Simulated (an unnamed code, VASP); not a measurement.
# NiSe (Sederholmite) in two plane-wave programs, part 2 of 2

One calculation is typed for both programs; each brings its own data sets and cutoff. How far apart do they land? The cell is taken from a series of VASP runs on this material, whose earlier steps may have relaxed, scaled or displaced it; both programs get it as it stands.

VASP 6.6.1 and the unnamed code.

So far: Starting point; the unnamed code: relaxation of cell and atoms, LDA.

## Step 3: VASP: relaxation of cell and atoms, LDA

Level of this step: LDA, spin-polarised from an antiferromagnetic start; plane waves and PAW (Se, Ni) (VASP).

The same cell, functional (in two slightly different forms), mesh and smearing now go to VASP, with its own data sets and cutoff.

Lines of VASP's logs that name or quote its potential files are left out.

Contents of INCAR:

```
SYSTEM = NiSe
PREC = Accurate
ENCUT = 450
EDIFF = 1E-06
NELM = 100
ISMEAR = 0
SIGMA = 0.05
LREAL = .FALSE.
ALGO = Normal
GGA = CA
NBANDS = 24
ISPIN = 2
MAGMOM = 0 0 1 -1
LASPH = .TRUE.
LMAXMIX = 4
LORBIT = 11
LWAVE = .FALSE.
LCHARG = .FALSE.
KPAR = 8
IBRION = 2
NSW = 50
ISIF = 3
EDIFFG = -0.006
```

Contents of POSCAR:

```
NiSe
1.0
    3.6212932797      0.0000000000      0.0000000000
   -1.8106466399      3.1361319748      0.0000000000
    0.0000000000      0.0000000000      5.0482239304
Se Ni
2 2
Direct
    0.6666666667      0.3333333333      0.7500000000
    0.3333333333      0.6666666667      0.2500000000
    0.0000000000      0.0000000000      0.5000000000
    0.0000000000      0.0000000000      0.0000000000
```

Contents of KPOINTS:

```
Automatic mesh
0
Gamma
12 12 6
0 0 0
```

Potentials, in the order of the species: Se and Ni (LDA family, release 64).

Command:

```console
mpirun -np 8 vasp_std
```

Numbers of over 12 decimals in the logs are rounded to 6 here.

The program printed:

```text
[banner, memory and clock lines left out]
running    8 mpi-ranks, on    1 nodes
 distrk:  each k-point on    1 cores,    8 groups
 distr:  one band on    1 cores,    1 groups

 POSCAR found type information on POSCAR SeNi
 POSCAR found :  2 types and       4 ions
|                                                                             |
|           W    W    AA    RRRRR   N    N  II  N    N   GGGG   !!!           |
|           W    W   A  A   R    R  NN   N  II  NN   N  G    G  !!!           |
|           W    W  A    A  R    R  N N  N  II  N N  N  G       !!!           |
|           W WW W  AAAAAA  RRRRR   N  N N  II  N  N N  G  GGG   !            |
|           WW  WW  A    A  R   R   N   NN  II  N   NN  G    G                |
|           W    W  A    A  R    R  N    N  II  N    N   GGGG   !!!           |
|                                                                             |
|     For optimal performance we recommend to set                             |
|       NCORE = 2 up to number-of-cores-per-socket                            |
|     NCORE specifies how many cores store one orbital (NPAR=cpu/NCORE).      |
|     This setting can greatly improve the performance of VASP for DFT.       |
|     The default, NCORE=1 might be grossly inefficient on modern             |
|     multi-core architectures or massively parallel machines. Do your        |
|     Unfortunately you need to use the default for GW and RPA                |
|     calculations (for HF NCORE is supported but not extensively tested      |
|     yet).                                                                   |
|                                                                             |

 LDA part: xc-table for (Slater(with rela. corr.)+CA(PZ))
 , standard interpolation
 POSCAR, INCAR and KPOINTS ok, starting setup
 FFT: planning ... GRIDC
 FFT: planning ... GRID_SOFT
 FFT: planning ... GRID
 WAVECAR not read
 entering main loop
       N       E                     dE             d eps       ncg     rms          rms(c)
DAV:   1     0.194134813780E+03    0.19413E+03   -0.12767E+04  7320   0.135E+03
DAV:   2    -0.900244031779E+01   -0.20314E+03   -0.19045E+03  7520   0.295E+02
DAV:   3    -0.237082401260E+02   -0.14706E+02   -0.14074E+02  9408   0.910E+01
DAV:   4    -0.240405278187E+02   -0.33229E+00   -0.33170E+00  7968   0.136E+01
DAV:   5    -0.240487157252E+02   -0.81879E-02   -0.81869E-02 10656   0.211E+00    0.160E+01
DAV:   6    -0.257224131829E+02   -0.16737E+01   -0.19126E+01  8128   0.830E+01    0.175E+01
DAV:   7    -0.227404019429E+02    0.29820E+01   -0.74299E+00  8520   0.636E+01    0.497E+00
DAV:   8    -0.227750741268E+02   -0.34672E-01   -0.67091E-01  9856   0.739E+00    0.212E+00
DAV:   9    -0.227509785558E+02    0.24096E-01   -0.50178E-02  9912   0.400E+00    0.543E-01
DAV:  10    -0.227498101966E+02    0.11684E-02   -0.57562E-03 10520   0.732E-01    0.269E-01
DAV:  11    -0.227495534837E+02    0.25671E-03   -0.11418E-03 11240   0.454E-01    0.126E-01
DAV:  12    -0.227495063493E+02    0.47134E-04   -0.24107E-04 11400   0.296E-01    0.389E-02
DAV:  13    -0.227495185917E+02   -0.12242E-04   -0.59239E-05 10576   0.831E-02    0.241E-02
DAV:  14    -0.227495158631E+02    0.27286E-05   -0.42751E-06  9072   0.468E-02    0.924E-03
DAV:  15    -0.227495153468E+02    0.51633E-06   -0.29203E-06  5920   0.226E-02
   1 F= -.22749515E+02 E0= -.22746873E+02  d E =-.227495E+02  mag=    -0.0000
 curvature:   0.00 expect dE= 0.000E+00 dE for cont linesearch  0.000E+00
 trial: gam= 0.00000 g(F)=  0.464E-48 g(S)=  0.364E-04 ort = 0.000E+00 (trialstep = 0.100E+01)
 search vector abs. value=  0.364E-04
 bond charge predicted
       N       E                     dE             d eps       ncg     rms          rms(c)
DAV:   1    -0.227500752879E+02   -0.55942E-03   -0.61035E-03  7872   0.114E+00    0.211E-01
DAV:   2    -0.227504857723E+02   -0.41048E-03   -0.59996E-03  8376   0.157E+00    0.240E-01
DAV:   3    -0.227495387140E+02    0.94706E-03   -0.22108E-03  8392   0.102E+00    0.431E-02
DAV:   4    -0.227495161891E+02    0.22525E-04   -0.13320E-04  7984   0.789E-02    0.158E-02
DAV:   5    -0.227495130086E+02    0.31805E-05   -0.54247E-06  9920   0.422E-02    0.532E-03
DAV:   6    -0.227495127592E+02    0.24936E-06   -0.18982E-06  5424   0.103E-02
   2 F= -.22749513E+02 E0= -.22746871E+02  d E =0.258756E-05  mag=     0.0000
 trial-energy change:    0.000003  1 .order   -0.000000   -0.000036    0.000036
 step:   0.5019(harm=  0.5019)  dis= 0.00000  next Energy=   -22.749524 (dE=-0.915E-05)
 bond charge predicted
       N       E                     dE             d eps       ncg     rms          rms(c)
DAV:   1    -0.227496634925E+02   -0.15048E-03   -0.15372E-03  7816   0.571E-01    0.105E-01
DAV:   2    -0.227497670204E+02   -0.10353E-03   -0.15048E-03  8352   0.789E-01    0.121E-01
DAV:   3    -0.227495293127E+02    0.23771E-03   -0.55518E-04  8376   0.508E-01    0.217E-02
DAV:   4    -0.227495236810E+02    0.56316E-05   -0.32321E-05  8072   0.410E-02    0.751E-03
DAV:   5    -0.227495229216E+02    0.75948E-06   -0.87363E-07  4520   0.192E-02
   3 F= -.22749523E+02 E0= -.22746881E+02  d E =-.757479E-05  mag=    -0.0000
 curvature:  -0.25 expect dE=-0.675E-06 dE for cont linesearch -0.638E-06
 trial: gam=-0.19035 g(F)=  0.772E-47 g(S)=  0.269E-05 ort = 0.963E-05 (trialstep = 0.900E+00)
 search vector abs. value=  0.346E-06
 reached required accuracy - stopping structural energy minimisation
```

Hardware: 8 MPI ranks of AMD EPYC 9R14 (Zen 4), shared host.

OUTCAR, selected parts (step 3):

```text
ion  position               nearest neighbor table
   1  0.667  0.333  0.750-   3 2.44   4 2.44   3 2.44   4 2.44   3 2.44   4 2.44
   2  0.333  0.667  0.250-   3 2.44   4 2.44   3 2.44   4 2.44   3 2.44   4 2.44
   3  0.000  0.000  0.500-   1 2.44   2 2.44   1 2.44   2 2.44   1 2.44   2 2.44   4 2.52   4 2.52

  LATTYP: Found a hexagonal cell.
 ALAT       =     3.6212932797
 C/A-ratio  =     1.3940389636

 Subroutine GETGRP returns: Found 24 space group operations
 (whereof 12 operations were pure point group operations)

The static configuration has the point symmetry D_3d.
 The point group associated with its full space group is D_6h.

 Found     76 irreducible k-points:

   k-points           NKPTS =     76   k-points in BZ     NKDIM =     76   number of bands    NBANDS=     24

   dimension x,y,z NGX =    28 NGY =   28 NGZ =   36
   dimension x,y,z NGXF=    56 NGYF=   56 NGZF=   72

   ENCUT  =  450.0 eV  33.07 Ry    5.75 a.u.   6.26  6.26  8.73*2*pi/ulx,y,z

   NELECT =      32.0000    total number of electrons

 k-points in reciprocal lattice and weights: Automatic mesh
   0.00000000  0.00000000  0.00000000       0.001
   0.08333333  0.00000000  0.00000000       0.007
   0.16666667  0.00000000  0.00000000       0.007
   0.25000000  0.00000000  0.00000000       0.007
   0.33333333  0.00000000  0.00000000       0.007
   0.41666667  0.00000000  0.00000000       0.007
   0.50000000  0.00000000  0.00000000       0.003
   0.08333333  0.08333333  0.00000000       0.007
   0.16666667  0.08333333  0.00000000       0.014
[...]
0.33333333  0.25000000  0.50000000       0.014
   0.33333333  0.33333333  0.50000000       0.002

 average (electrostatic) potential at core
       1 -57.1550       2 -57.1550       3 -82.9782       4 -82.9782

 E-fermi :   8.3240

 spin component 1
 k-point     1 :       0.0000    0.0000    0.0000
  band No.  band energies     occupation
    ...
     11       6.8750      1.00000
     12       6.8750      1.00000
     13       6.9909      1.00000
     14       6.9909      1.00000
     15       8.2809      0.88853
     16       8.6754      0.00000
     17       9.9434      0.00000
     18       9.9434      0.00000
     19      10.9823      0.00000
     20      12.1796      0.00000
    ...

 k-point     2 :       0.0833    0.0000    0.0000
  band No.  band energies     occupation
    ...
     11       6.6542      1.00000
     12       6.9197      1.00000
     13       6.9738      1.00000
     14       6.9900      1.00000
     15       8.2527      0.97814
     16       8.8194      0.00000
     17       9.4415      0.00000
     18       9.9155      0.00000
     19      11.6755      0.00000
     20      12.7157      0.00000
    ...

 k-point     3 :       0.1667    0.0000    0.0000
  band No.  band energies     occupation
    ...
     11       6.4484      1.00000
     12       6.9205      1.00000
     13       6.9408      1.00000
     14       6.9883      1.00000
     15       8.1543      1.00000
     16       8.7529      0.00000
     17       9.0913      0.00000
     18       9.9162      0.00000
     19      12.4462      0.00000
     20      13.7309      0.00000
    ...

 k-point     4 :       0.2500    0.0000    0.0000
  band No.  band energies     occupation
    ...
     12       6.7837      1.00000
     13       6.9058      1.00000
     14       6.9878      1.00000
     15       7.9364      1.00000
     16       8.1243      1.00000
     17       9.2453      0.00000
     18      10.0215      0.00000
     19      12.5460      0.00000
     20      14.0830      0.00000
     21      14.4791      0.00000
    ...

 k-point     5 :       0.3333    0.0000    0.0000
  band No.  band energies     occupation
    ...
     12       6.5825      1.00000
     13       6.8717      1.00000
     14       6.9907      1.00000
     15       7.5505      1.00000
     16       7.6493      1.00000
     17       9.2186      0.00000
     18      10.1775      0.00000
     19      12.4358      0.00000
     20      13.6340      0.00000
     21      13.9846      0.00000
    ...

 k-point     6 :       0.4167    0.0000    0.0000
  band No.  band energies     occupation
    ...
     12       6.4404      1.00000
     13       6.8295      1.00000
     14       6.9964      1.00000
     15       7.1197      1.00000
     16       7.3993      1.00000
     17       9.1441      0.00000
     18      10.3023      0.00000
     19      12.4321      0.00000
     20      13.0871      0.00000
     21      13.8649      0.00000
    ...

  Total       -0.0060040     -0.0060040     -0.0122865      0.0000000     -0.0000000      0.0000000
  in kB       -0.1678829     -0.1678829     -0.3435505      0.0000000     -0.0000000      0.0000000
  external PRESSURE =      -0.2264388 kB  Pullay stress =       0.0000000 kB

  energy-cutoff  :      450.00
  volume of cell :       57.30
      direct lattice vectors                 reciprocal lattice vectors
     3.620658478  0.000000000  0.000000000     0.276192854  0.159460019  0.000000000
    -1.810329239  3.135582221 -0.000000000    -0.000000000  0.318920038 -0.000000000
    -0.000000000  0.000000000  5.047103392    -0.000000000  0.000000000  0.198133448

 POSITION                                       TOTAL-FORCE (eV/Angst)
 -----------------------------------------------------------------------------------
      1.81033      1.04519      3.78533         0.000000      0.000000      0.000000
     -0.00000      2.09039      1.26178        -0.000000     -0.000000      0.000000
     -0.00000      0.00000      2.52355         0.000000      0.000000      0.000000
      0.00000      0.00000      0.00000         0.000000      0.000000      0.000000
 -----------------------------------------------------------------------------------
    total drift:                               -0.000000      0.000000      0.000000

  FREE ENERGIE OF THE ION-ELECTRON SYSTEM (eV)
  ---------------------------------------------------
  free  energy   TOTEN  =       -22.7495229216 eV

  energy  without entropy=      -22.7442389401  energy(sigma->0) =      -22.74688093

 reached required accuracy - stopping structural energy minimisation

 total charge
# of ion       s       p       d       tot
------------------------------------------
    1        1.483   2.263   0.097   3.844
    2        1.483   2.263   0.097   3.844
    3        0.424   0.492   8.497   9.413
    4        0.424   0.492   8.497   9.413
--------------------------------------------------
tot          3.816   5.511  17.188  26.514

 magnetization (x)
# of ion       s       p       d       tot
------------------------------------------
    1        0.000   0.000   0.000   0.000
    2        0.000   0.000   0.000   0.000
    3       -0.000   0.000  -0.000  -0.000
    4        0.000  -0.000   0.000   0.000
--------------------------------------------------
tot          0.000   0.000   0.000   0.000

[... 1 further part left out ...]
```

## Step 4: Side by side

Known differences besides the potentials themselves: the two LDA forms differ slightly; both relaxations stop at a tolerance, which leaves soft axes loose, and VASP keeps its plane-wave basis; the data sets hold 68 valence electrons in the unnamed code (default PAW (the set named soft_2) files) and 32 in VASP; the cutoff is 420 eV in the unnamed code and 450 eV in VASP; VASP's log shows a relativistic correction to its local exchange, the unnamed code's none; the unnamed code adds a Pulay correction to the stress that steers its cell, VASP none. Total energies have different zeros and are not compared.

Both answers:

```
                                         quantity  unnamed  VASP  difference
                                      volume (Å³)   57.19  57.30     -0.19 %
edge a after relaxation, in the typed setting (Å)   3.619  3.621     -0.04 %
edge c after relaxation, in the typed setting (Å)   5.042  5.047     -0.10 %
```

The walks stopped with 0.00 GPa left in the unnamed code and -0.02 GPa in VASP; each walk ends within a tolerance, so the volume difference is uncertain by about these residues over the bulk modulus, most in soft cells.

## Step 5: Results

```
difference in volume (relaxation of cell and atoms, LDA) : -0.19 %
```

The difference in volume is -0.19 % (relaxation of cell and atoms, LDA), within the 1.2 % picked in this series as the mark of a large difference, as far as the stopping tolerances let one tell. Such differences can come from data sets, numerical settings and the points named under the comparisons, not from the functional's error against experiment.

[Lines on the potential files, build, host, timing and source positions are cut from VASP's logs without a mark.]

[Logs are printed without paths, hosts, clocks, repeated set-up lines and the standing remarks that a program may print on its own settings, such as how far it seeks lower states.]

[Hosts, paths, dates, database ids (printed as entryN), source tags and the programs' standing remarks are cut or masked in the printed files.]
